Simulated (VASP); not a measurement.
# LiPb (R-3m) in VASP: single point with PBEsol

Aim: the single point of LiPb with PBEsol.

All numbers are computed with VASP 6.6.1; they aren't measurements. Logs are shortened: lines on timing, memory, paths and dates and some standing lists are left out, and cuts for length are marked.

### 1 The structure

Symmetry: R-3m, No. 166, trigonal system. Conventional cell: a = 4.987 Å, b = 4.987 Å, c = 6.188 Å, α = 90.00°, β = 90.00°, γ = 120.00°. Li (site symmetry -3m) is surrounded by 8 Pb at 3.06 to 3.09 Å. Pb (site symmetry -3m) has 8 Li at 3.06 to 3.09 Å as nearest neighbours.

### 2 Single point, PBEsol

Contents of INCAR:

```
  ALGO = Normal
  EDIFF = 1E-6
  ENCUT = 520
  GGA = PS
  ISIF = 2
  ISMEAR = 0
  LASPH = True
  LCHARG = False
  LREAL = False
  LWAVE = False
  NBANDS = 16
  NELM = 100
  PREC = Accurate
  SIGMA = 0.1
```

Contents of KPOINTS:

```
k-points
0
Gamma
  6 6 6
```

Contents of POSCAR:

```
LiPb
1.0
    2.4935000000      1.4396228962      2.0626666667
   -2.4935000000      1.4396228962      2.0626666667
    0.0000000000     -2.8792457924      2.0626666667
Li Pb
1 1
Direct
    0.5000000000      0.5000000000      0.5000000000
    0.0000000000      0.0000000000      0.0000000000
```

Potentials or basis: VASP PAW PBE potentials, release 64 (Li_sv, Pb_d).

Started as:

```sh
cat potpaw_PBE.64/Li_sv/POTCAR potpaw_PBE.64/Pb_d/POTCAR > POTCAR
mpirun -np 1 vasp_std > vasp.out
```

OUTCAR:

```text
EDIFF = 1E-6
   ENCUT = 520
   GGA = PS
   ISIF = 2
   ISMEAR = 0
   LASPH = True
   LREAL = False
   NELM = 100
   PREC = Accurate

 ion  position               nearest neighbor table
   1  0.500  0.500  0.500-   2 3.06   2 3.06   2 3.06   2 3.06   2 3.06   2 3.06   2 3.09   2 3.09

   2  0.000  0.000  0.000-   1 3.06   1 3.06   1 3.06   1 3.06   1 3.06   1 3.06   1 3.09   1 3.09

  LATTYP: Found a trigonal (rhomboedric) cell.
 ALAT       =     3.5418427564
 COS(alpha) =     0.0087340508

  Lattice vectors:

 A1 = (   2.4935000000,   1.4396228962,   2.0626666667)
 A2 = (  -2.4935000000,   1.4396228962,   2.0626666667)
 A3 = (   0.0000000000,  -2.8792457924,   2.0626666667)

Analysis of symmetry for initial positions (statically):
=====================================================================
 Subroutine PRICEL returns:
 Original cell was already a primitive cell.

 Routine SETGRP: Setting up the symmetry group for a
 trigonal (rhombohedral) supercell.

 Subroutine GETGRP returns: Found 12 space group operations
 (whereof 12 operations were pure point group operations)
 out of a pool of 12 trial point group operations.

The static configuration has the point symmetry D_3d.

Analysis of symmetry for dynamics (positions and initial velocities):
=====================================================================
 Subroutine PRICEL returns:
 Original cell was already a primitive cell.

 Routine SETGRP: Setting up the symmetry group for a
 trigonal (rhombohedral) supercell.

 Subroutine GETGRP returns: Found 12 space group operations
 (whereof 12 operations were pure point group operations)
 out of a pool of 12 trial point group operations.

The dynamic configuration has the point symmetry D_3d.

 Subroutine INISYM returns: Found 12 space group operations
 (whereof 12 operations are pure point group operations),
 and found     1 'primitive' translations

----------------------------------------------------------------------------------------

                                     Primitive cell

  volume of cell :      44.4261

  direct lattice vectors                    reciprocal lattice vectors
     2.493500000  1.439622896  2.062666667     0.200521356  0.115771059  0.161603103
    -2.493500000  1.439622896  2.062666667    -0.200521356  0.115771059  0.161603103
     0.000000000 -2.879245792  2.062666667     0.000000000 -0.231542117  0.161603103

[... 77 lines left out ...]
   ISPIN  =      1    spin polarized calculation?
   LNONCOLLINEAR =      F non collinear calculations
   LSORBIT =      F    spin-orbit coupling
   LASPH  =      T    aspherical Exc in radial PAW
   ENCUT  =  520.0 eV  38.22 Ry    6.18 a.u.   6.59  6.59  6.59*2*pi/ulx,y,z
   NELM   =    100;   NELMIN=  2; NELMDL= -5     # of ELM steps
   EDIFF  = 0.1E-05   stopping-criterion for ELM
   LREAL  =      F    real-space projection
   EDIFFG = 0.1E-04   stopping-criterion for IOM
   NSW    =      0    number of steps for IOM
   IBRION =     -1    ionic relax: 0-MD 1-quasi-New 2-CG
   NFREE  =      0    steps in history (QN), initial steepest desc. (CG)
   ISIF   =      2    stress and relaxation
   ISYM   =      2    0-nonsym 1-usesym 2-fastsym
   POTIM  = 0.5000    time-step for ionic-motion
   TEBEG  =    0.0;   TEEND  =   0.0 temperature during run
   PSTRESS=    0.0 pullay stress
   NELECT =      17.0000    total number of electrons
   NUPDOWN=      -1.0000    fix difference up-down
   EMIN   =  10.00;   EMAX   =-10.00  energy-range for DOS
   EFERMI =   0.00;   METHOD = LEGACY
   ISMEAR =     0;   SIGMA  =   0.10  broadening in eV -4-tet -1-fermi 0-gaus
   EFERMI_NEDOS =   21; number of points for ismear=-14 and -15
   IALGO  =     38    algorithm
   IMIX   =      4    mixing-type and parameters
     AMIX     =   0.40;   BMIX     =  1.00
     AMIX_MAG =   1.60;   BMIX_MAG =  1.00
  volume/ion in A,a.u.               =      22.21       149.90
  Fermi-wavevector in a.u.,A,eV,Ry     =   1.188534  2.246004 19.219773  1.412613
  Thomas-Fermi vector in A             =   2.324662
   LORBIT       =      0    0 simple, 1 ext, 2 COOP (PROOUT), +10 PAW based schemes
   GGA     = PS    functional components
   LHFCALC =     F    Hartree Fock is set to
   AEXX    =    0.0000 exact exchange contribution
   IVDW    =     0    specifies the selected vdW correction
   LEPSILON=     F    determine dielectric tensor
   LRPA    =     F    only Hartree local field effects (RPA)
 non-spin polarized calculation
 Gauss-broadening in eV      SIGMA  =   0.10
  energy-cutoff  :      520.00
  volume of cell :       44.43
 maximum number of plane-waves:      1214
 NGX is ok and might be reduce to    28
   NGX = 13   NGY = 13   NGZ = 13

 number of electron      17.0000015 magnetization

 Free energy of the ion-electron system (eV)
  ---------------------------------------------------
  ext. energy  EPLUGINS =         0.00000000
  ---------------------------------------------------
  free energy    TOTEN  =        -6.58220612 eV

  energy without entropy =       -6.57596622  energy(sigma->0) =       -6.57908617

 E-fermi :   5.6230     XC(G=0):  -9.5549

 val. band max:        5.6211543373   @ k =  -0.3333   0.5000   0.3333
 cond. band min:       5.6752916775   @ k =   0.5000   0.3333   0.3333
 fundamental gap:      0.0541373402
 Fermi energy:         5.6230104289

 k-point     1 :       0.0000    0.0000    0.0000
  band No.  band energies     occupation
      1     -40.6382      2.00000
      2     -11.4162      2.00000
      3     -11.4162      2.00000
      4     -11.1747      2.00000
      5     -11.1747      2.00000
      6     -11.1699      2.00000
[... 433 lines left out ...]
      3     -11.2679      2.00000
      4     -11.2538      2.00000
      5     -11.2445      2.00000
      6     -11.0941      2.00000
[... 8 lines left out ...]
     15      18.4208      0.00000
     16      19.5653      0.00000

 [... further k-points ...]
[... 5 lines left out ...]
  --------------------------------------------------------------------------------------
  -------------------------------------------------------------------------------------
  Total       -0.2973691     -0.2973691     -0.4275663      0.0000000      0.0000000      0.0000000
  in kB      -10.7242766    -10.7242766    -15.4196901      0.0000000      0.0000000      0.0000000
  external PRESSURE =     -12.2894145 kB  Pullay stress =       0.0000000 kB

 VOLUME and BASIS-vectors are now :
 -----------------------------------------------------------------------------
  energy-cutoff  :      520.00
  volume of cell :       44.43
      direct lattice vectors                 reciprocal lattice vectors
     2.493500000  1.439622896  2.062666667     0.200521356  0.115771059  0.161603103
    -2.493500000  1.439622896  2.062666667    -0.200521356  0.115771059  0.161603103
     0.000000000 -2.879245792  2.062666667     0.000000000 -0.231542117  0.161603103

 POSITION                                       TOTAL-FORCE (eV/Angst)
 -----------------------------------------------------------------------------------
      0.00000      0.00000      3.09400        -0.000000     -0.000000      0.000000
      0.00000      0.00000      0.00000         0.000000      0.000000     -0.000000
 -----------------------------------------------------------------------------------
    total drift:                               -0.000000     -0.000000      0.000000

  FREE ENERGIE OF THE ION-ELECTRON SYSTEM (eV)
  ---------------------------------------------------
  free  energy   TOTEN  =        -6.5822061240 eV

  energy  without entropy=       -6.5759662245  energy(sigma->0) =       -6.57908617
```

stdout:

```text
POSCAR found type information on POSCAR LiPb
 POSCAR found :  2 types and       2 ions
 scaLAPACK will be used
 -----------------------------------------------------------------------------
|                                                                             |
|                                                                             |
|     You enforced a specific xc type in the INCAR file but a different       |
|     I HOPE YOU KNOW WHAT YOU ARE DOING!                                     |
|                                                                             |
 -----------------------------------------------------------------------------

 LDA part: xc-table for (Slater+PW92), standard interpolation
 POSCAR, INCAR and KPOINTS ok, starting setup
 FFT: planning ... GRIDC
 FFT: planning ... GRID_SOFT
 FFT: planning ... GRID
 WAVECAR not read
 entering main loop
```

It took 7.8 s on 1 thread of Intel Xeon 6975P-C (Granite Rapids), shared host; peak memory 0.16 GiB.

Results:

```yaml
Free_energy: -6.5822 eV
Band_gap_on_the_k_mesh: none (metal or under the smearing width)
```

Caveat: the cutoff is under 1.25 times the usual one of these potentials, so pressure, stress and relaxed cells hold a basis-set (Pulay) error; the PAW data sets were made with another functional, which shifts forces and pressure a little.
